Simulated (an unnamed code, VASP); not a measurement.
**Cross-check of CsI between VASP and the unnamed code**

One calculation is typed for both programs; each brings its own data sets. How far apart do they land? The structure shown is the end of the unnamed-code relaxation below.

Program: the unnamed code. Level of theory: plane waves, with VASP 6.6.1 beside it; HSE06. Results are calculated unless marked as measured.

### 1. Set-up

It takes space group Pm-3m (No. 221, cubic). Conventional cell: a = 4.638 Å, b = 4.638 Å, c = 4.638 Å, α = 90.00°, β = 90.00°, γ = 90.00°. Nearest to Cs lie 8 I at 4.02 Å. Nearest to I lie 8 Cs at 4.02 Å. Farther neighbours and most contacts between anions are not listed.

### 2. The unnamed code: relaxation, HSE06

The unnamed code runs on its default PAW (the set named soft_2) files.

This run makes the geometry at which the two programs are then compared.

The input, input.yaml:

```yaml
crystal:
  lattice:
    - [4.5033234892, 0.0, 0.0]
    - [0.0, 4.5033234892, 0.0]
    - [0.0, 0.0, 4.5033234892]
  atoms:
    - { symbol: Cs, position: [0.0, 0.0, 0.0] }
    - { symbol: I, position: [0.5, 0.5, 0.5] }
kpoints:
  mp_grid: { grid: [4, 4, 4] }
hamiltonian:
  xc: hse06
scf:
  occupations: { method: fixed }
output:
  forces: true
  stress: true
  eigenvalues: true
  write_density: true
  write_potential: true
  elf: true
  volumetric_format: npy
relax:
  adjacent_minimum: "off"
  f_tol: 0.001
  max_steps: 60
  cell: { stress_tol: 0.01 }
```

Started as:

```sh
$ dft run input.yaml --threads 4 --pin off --max-ram 15360MiB --backend cpu --events-out ev --progress --plain --runs-dir out
```

Numbers of over 12 decimals in the logs are rounded to 6 here.

The log of the run:

```text
Engine: dft, aarch64-unknown-linux-gnu
Pseudopotentials: kind: paw
Pseudopotential: Cs, paw, valence charge 9, recommended cutoff 420 eV (normal), Cs.paw
Pseudopotential: I, paw, valence charge 17, recommended cutoff 420 eV (normal), I.paw
Functional definition: HSE06
  parameter a = 0.25
  parameter omega = 0.11/bohr
  exchange = pbe_x - a*pbe_x_sr(omega) + a*exact_x_sr(omega)
  correlation = pbe_c
davidson cushion auto → on  (no smearing: the cushion is to keep the highest requested band from converging to the state above it; pin scf.eigensolver.cushion to override)
Crystal: 2 atoms, lattice volume = 91.327 Å³
Basis set: ecut = 420 eV, 1791 PW (Γ), exchange–correlation on 64×64×64 points (8 copies of the dense FFT grid, shifted against one another)
Bands: 17, of which v1, the nominal top of the filled ones, is band 13 counted from 1 (12 counted from 0)
Symmetry: 48 space group operations
Space group: Pm-3m (ITA 221), of the structure as read, at distance tolerance 4.5e-5 Å
k-points: 10 of 64
Non-local potential: Cs, projectors of the file, l = 0: 3, l = 1: 2, l = 2: 2, l = 3: 2
Non-local potential: I, projectors of the file, l = 0: 2, l = 1: 2, l = 2: 2, l = 3: 2
PAW form: soft (Blöchl's): semilocal exchange-correlation on the pseudo side does not see the compensation charge
PAW frozen core: Cs, regenerated for the run's functional, and the local potential with it (the file was generated under x = pbe(κ = 0.804, μ = 0.219515), c = pbe(β = 0.066725))
PAW frozen core: I, regenerated for the run's functional, and the local potential with it (the file was generated under x = pbe(κ = 0.804, μ = 0.219515), c = pbe(β = 0.066725))
PAW one-centre angular grid: Cs, 194 points (default); XC on 96 Gauss nodes
PAW one-centre angular grid: I, 590 points (default); XC on 96 Gauss nodes
Initial density: superposition of atomic densities (neutral atoms: chi_scale 0, normalization atom), corrected by the library's trained network
Initial wavefunctions: pseudopotential atomic-orbital guess
Functional: x = pbe(κ = 0.804, μ = 0.219515), c = pbe(β = 0.066725), warm-up for x = pbe(κ = 0.804, μ = 0.219515) + 0.25 (exact − pbe) at short range (hse, ω = 0.207870 Å⁻¹), c = pbe(β = 0.066725); HSE06 as pw.x's `hse` composes it (authors' and Libxc's form: `xc: wpbeh`)
SCF iter   1: F=—  HF=-13186.709510 eV  |F-HF|=—  |Δ(HF+E_count)|=         —  Δρ=4.45e-4  dr2=1.75e-4  ethr=1.77e-3  ⟨swp⟩=2.7  Hψ=1279  notcnv=0
preconditioner: auto → none  [insulator: Δε(μ)=4.047 eV  Ē_g=10.924 eV  n_scr=18 (ndim 8)  ℏωp=14.5 eV  f_vac=0.008]
SCF iter   2: F=-13186.710235 eV  HF=-13186.710068 eV  |F-HF|=1.66e-4  |Δ(HF+E_count)|=   5.58e-4  Δρ=2.09e-4  dr2=2.60e-5  ethr=6.71e-7  ⟨swp⟩=6.6  Hψ=760  notcnv=0  defer=9
SCF 1 stopped early in 2 iterations: F = -13186.710235 eV  dr2 = 2.60e-5
  greatest PAW one-centre occupation: 0.999 electrons in one spin orbital (limit 2), on the I atom at site 1 (counted from 0), in its partial waves of l = 2
Initial density: handed on by an earlier stage of this run
Initial wavefunctions: those handed on with the density
Functional: x = pbe(κ = 0.804, μ = 0.219515) + 0.25 (exact − pbe) at short range (hse, ω = 0.207870 Å⁻¹), c = pbe(β = 0.066725); HSE06 as pw.x's `hse` composes it (authors' and Libxc's form: `xc: wpbeh`)
Exchange kernel: α = 0.2500, screened, ω = 0.2079 Å⁻¹, Wigner–Seitz truncation, v(0) = 1042.3960 eV·Å³, q-mesh 4×4×4, nearest image of the exchange supercell L = 18.01 Å, pair-density grid 20×20×20, without the augmentation charges, whose exchange is taken in its separable form by FFT convolution over the k-point mesh (sized by the pseudopotential files, 32×32×32 at the most), smooth part of the exact exchange by density-matrix convolution
Frozen-core exchange: fock
SCF iter   1: F=—  HF=-13196.530183 eV  |F-HF|=—  |Δ(HF+E_count)|=         —  Δρ=1.36e-3  dr2=2.47e-3  ethr=9.99e-7  ⟨swp⟩=8.1  Hψ=953  notcnv=0
preconditioner: auto → none  [insulator: Δε(μ)=5.053 eV  Ē_g=12.326 eV  n_scr=18 (ndim 8)  ℏωp=14.5 eV  f_vac=0.010]
SCF iter   2: F=—  HF=-13196.529658 eV  |F-HF|=—  |Δ(HF+E_count)|=   5.25e-4  Δρ=6.09e-4  dr2=4.41e-4  ethr=9.99e-7  ⟨swp⟩=4.5  Hψ=548  notcnv=0
SCF iter   3: F=—  HF=-13196.532057 eV  |F-HF|=—  |Δ(HF+E_count)|=   2.40e-3  Δρ=2.94e-4  dr2=7.98e-5  ethr=9.39e-7  ⟨swp⟩=4.0  Hψ=572  notcnv=0
iter 4 solved again at ethr=1.60e-8 eV; its pass at ethr=2.88e-7 eV (dr2=4.16e-6 eV) is discarded
SCF iter   4: F=—  HF=-13196.532065 eV  |F-HF|=—  |Δ(HF+E_count)|=   7.98e-6  Δρ=9.20e-5  dr2=6.46e-6  ethr=1.60e-8  ⟨swp⟩=3.2  Hψ=840  notcnv=0
SCF iter   5: F=-13196.532092 eV  HF=-13196.532093 eV  |F-HF|=1.10e-6  |Δ(HF+E_count)|=   2.80e-5  Δρ=2.36e-5  dr2=5.13e-7  ethr=1.60e-8  ⟨swp⟩=4.0  Hψ=524  notcnv=0
[...]
hybrid outer 3: dexx = +1.563e-12 eV, tail = 1.32e-12 eV, Δε = 2.38e-5 eV (about 2.80e-6 eV left of the loop's levels)
relax step   5: F+E_penalty+E_count = -13196.55960849 eV  Δ(F+E_penalty+E_count) = +2.185e-6 eV  max|allowed force component| = 8.677e-30 eV/Å  Δτ_max = 0.0000 Å  P = +0.001 GPa  Ω = 99.770 Å³  energy of the carried Pulay correction = -5.118e-4 eV  (12 SCF iters, accepted)
[...]
Frozen-core exchange: fock
SCF iter   1: F=—  HF=-13196.560009 eV  |F-HF|=—  |Δ(HF+E_count)|=         —  Δρ=7.68e-6  dr2=1.39e-7  ethr=1.90e-9  ⟨swp⟩=10.7  Hψ=784  notcnv=0
preconditioner: auto → none  [insulator: Δε(μ)=4.729 eV  Ē_g=12.175 eV  n_scr=18 (ndim 8)  ℏωp=13.9 eV  f_vac=0.033]
SCF iter   2: F=—  HF=-13196.560009 eV  |F-HF|=—  |Δ(HF+E_count)|=   6.79e-8  Δρ=2.77e-6  dr2=1.04e-8  ethr=5.33e-10  ⟨swp⟩=3.7  Hψ=469  notcnv=0
SCF iter   3: F=-13196.560009 eV  HF=-13196.560009 eV  |F-HF|=5.38e-9  |Δ(HF+E_count)|=   3.57e-8  Δρ=8.09e-7  dr2=5.40e-9  ethr=3.75e-11  ⟨swp⟩=4.4  Hψ=539  notcnv=0  defer=20
SCF 21 stopped early in 3 iterations: F = -13196.560009 eV  dr2 = 5.40e-9
hybrid outer 2: dexx = +5.097e-8 eV, tail = 2.23e-7 eV, Δε = 9.16e-4 eV (about 4.08e-5 eV left of the loop's levels)
Exchange kernel: α = 0.2500, screened, ω = 0.2079 Å⁻¹, Wigner–Seitz truncation, v(0) = 1043.4895 eV·Å³, q-mesh 4×4×4, nearest image of the exchange supercell L = 18.55 Å, pair-density grid 20×20×20, without the augmentation charges, whose exchange is taken in its separable form by FFT convolution over the k-point mesh (sized by the pseudopotential files, 32×32×32 at the most), smooth part of the exact exchange by density-matrix convolution
Frozen-core exchange: fock
SCF iter   1: F=—  HF=-13196.560009 eV  |F-HF|=—  |Δ(HF+E_count)|=         —  Δρ=6.27e-7  dr2=9.34e-10  ethr=2.11e-10  ⟨swp⟩=8.5  Hψ=616  notcnv=0
SCF iter   2: F=—  HF=-13196.560009 eV  |F-HF|=—  |Δ(HF+E_count)|=  2.51e-10  Δρ=1.96e-7  dr2=8.21e-11  ethr=3.32e-12  ⟨swp⟩=4.8  Hψ=519  notcnv=0
SCF iter   3: F=—  HF=-13196.560009 eV  |F-HF|=—  |Δ(HF+E_count)|=  8.82e-10  Δρ=1.35e-7  dr2=3.03e-11  ethr=1.00e-12  ⟨swp⟩=10.3  Hψ=701  notcnv=0
SCF iter   4: F=—  HF=-13196.560009 eV  |F-HF|=—  |Δ(HF+E_count)|=  1.27e-11  Δρ=4.19e-8  dr2=4.32e-12  ethr=1.00e-12  ⟨swp⟩=3.0  Hψ=407  notcnv=0
SCF iter   5: F=—  HF=-13196.560009 eV  |F-HF|=—  |Δ(HF+E_count)|=  1.09e-11  Δρ=3.47e-8  dr2=1.92e-12  ethr=1.00e-12  ⟨swp⟩=9.1  Hψ=581  notcnv=0
SCF iter   6: F=-13196.560009 eV  HF=-13196.560009 eV  |F-HF|=1.82e-12  |Δ(HF+E_count)|=  3.64e-12  Δρ=8.82e-9  dr2=1.16e-13  ethr=1.00e-12  ⟨swp⟩=2.0  Hψ=380  notcnv=0
SCF 22 converged in 6 iterations: F = -13196.560009 eV  dr2 = 1.16e-13
  Residual-converged pass: ⟨swp⟩=4.0  Hψ=535  notcnv=0  max |occ|·‖R‖ = 8.7e-9 eV (tolerance 1.0e-8 eV)  dr2=9.92e-14  dr2_onsite=2.07e-15  max |Δocc| = 0.0e0
hybrid outer 3: dexx = +5.772e-10 eV, tail = 3.09e-12 eV, Δε = 7.38e-5 eV (about 1.39e-6 eV left of the loop's levels)
the search or the solves at the SCF's close seem to have found levels that the self-consistency loop had missed (the run counts 1). By its estimate they hold under 1e-12 electrons; where the run keeps them, the occupations were computed again with them
relax step   6: F+E_penalty+E_count = -13196.56000932 eV  Δ(F+E_penalty+E_count) = -4.008e-4 eV  max|allowed force component| = 8.677e-30 eV/Å  Δτ_max = 0.0000 Å  P = -0.003 GPa  Ω = 99.770 Å³  stress off target by 3.20e-3 GPa  SCF on the basis re-selected at this cell (its energy is not comparable with the rows above)  (16 SCF iters)
basis re-selected at this cell: Δ(F+E_penalty+E_count) = -4.008e-4 eV, ΔP = -0.004 GPa vs the last step (what re-selecting the basis moved, of the pressure what is left beyond the Pulay correction that the steps carried, after the strain that the cell walked since its last selection, with what the two solves' SCF thresholds leave and, on support functions, any second-order correction that the steps lacked; it is no m [...]
hybrid SCF converged: 3 outer / 16 inner (+0 warm-up), last move |dexx| = 5.77e-10 eV, tail = 3.09e-12 eV
Stability not checked: this state was not tested for a lower state beside it, because the functional holds exact exchange (a hybrid, or Hartree-Fock), whose exchange loop this test does not read (fock_operator; see scf.lower_state_search)
Free energy (F): -13196.560009 eV
Frozen-core exchange: fock
Harris-Foulkes:  -13196.560009 eV  (|F-HF|=1.82e-12)
Internal energy: -13196.560009 eV  (E = F + TS)
E sigma→0 (E₀):  -13196.560009 eV
Fermi energy:    2.886348 eV
--- Per-component energies (eV) ---
  E_band       = -493.082862
  E_kinetic    = 331.080932
  E_local      = -2499.311907  (includes V_loc(G=0)·N_el)
  E_nonlocal   = -60.388580
  E_hartree    = 1239.360946
  E_xc         = -243.549690
  E_vxc        = -205.238530  (∫ρ·V_xc dr)
  E_exx        = -66.408613  (= α·E_x^exact, valence–valence)
  E_paw        = -9886.238306  (= ΣΔE_a)
  E_vpaw       = -405.129468  (= ΣTr[D̂ρ^β])
  E_aug_tail   = -0.000000  (compensation charges beyond the density's cutoff)
  E_ewald      = -2010.589470
  E_core_change = -0.515322  (= ΣΔE_core)
  E_smearing   = -0.000000  (= −TS)
  E_closure    = 0.000000  (closes the sum)
  Σ components = -13196.560009   (vs F -13196.560009, Δ=0.00e0)
--- Forces (eV/Å), atoms counted from 1 ---
  atom   1  Cs    -0.00000000     0.00000000    -0.00000000
  atom   2  I      0.00000000    -0.00000000     0.00000000
  max |Σ_I F_I| component: 1.63e-29 eV/Å
--- Stress (GPa, compression-positive) ---
       -0.003200      -0.000000      -0.000000
       -0.000000      -0.003200       0.000000
       -0.000000       0.000000      -0.003200
  P = ⅓ Tr σ = -0.0032 GPa (-0.032 kbar)
--- Band table (eV; the first three rows and the last of 10) ---
  k-point 0: bands = [... 9 lower, -4.7094, 2.7871, 2.7871, 2.7871, 7.6154, 8.0967, 8.0967, 11.7533]
  k-point 1: bands = [... 9 lower, -4.6802, 1.9784, 2.7284, 2.7284, 8.4696, 8.7255, 9.2888, 11.6169]
  k-point 2: bands = [... 9 lower, -4.6504, 1.3586, 2.6672, 2.6672, 9.1485, 10.2130, 10.5075, 10.6523]
  k-point 9: bands = [... 9 lower, -4.9344, 1.6183, 1.6183, 1.6183, 10.9344, 10.9344, 10.9344, 11.7338]
--- Relaxed structure (5 steps of the walk, 5 accepted, 1 SCFs on fresh bases) ---
  F+E_penalty+E_count = -13196.56000932 eV   max|allowed force component| = 8.677e-30 eV/Å   (the final SCF, on the basis selected at the relaxed cell)
  cell:  # Å, volume = 99.7696 Å³
    - [4.638021, 0, 0]
    - [0, 4.638021, 0.0]
    - [0, 0.0, 4.638021]
  atoms:
    - { symbol: Cs, position: [0, 0, 0] }
    - { symbol: I, position: [0.500000, 0.500000, 0.500000] }
```

Wall time 65 s (4 threads of Arm Neoverse V1, shared host); peak memory 1.5 GiB.

In the SCF lines HF is the Harris–Foulkes energy and dr2 the Hartree energy of the density residual, in eV; the loop may stop once dr2 is under the threshold and the program's other checks hold. Hψ counts applications of the Hamiltonian.

[end of part 1 of 2]

[Lines on the potential files, build, host, timing and source positions are cut from VASP's logs without a mark.]

[Logs are printed without paths, hosts, clocks, repeated set-up lines and the standing remarks that a program may print on its own settings, such as how far it seeks lower states.]

[Hosts, paths, dates, database ids (printed as entryN), source tags and the programs' standing remarks are cut or masked in the printed files.]

[VASP runs that did not converge can be left out without a line of their own.]
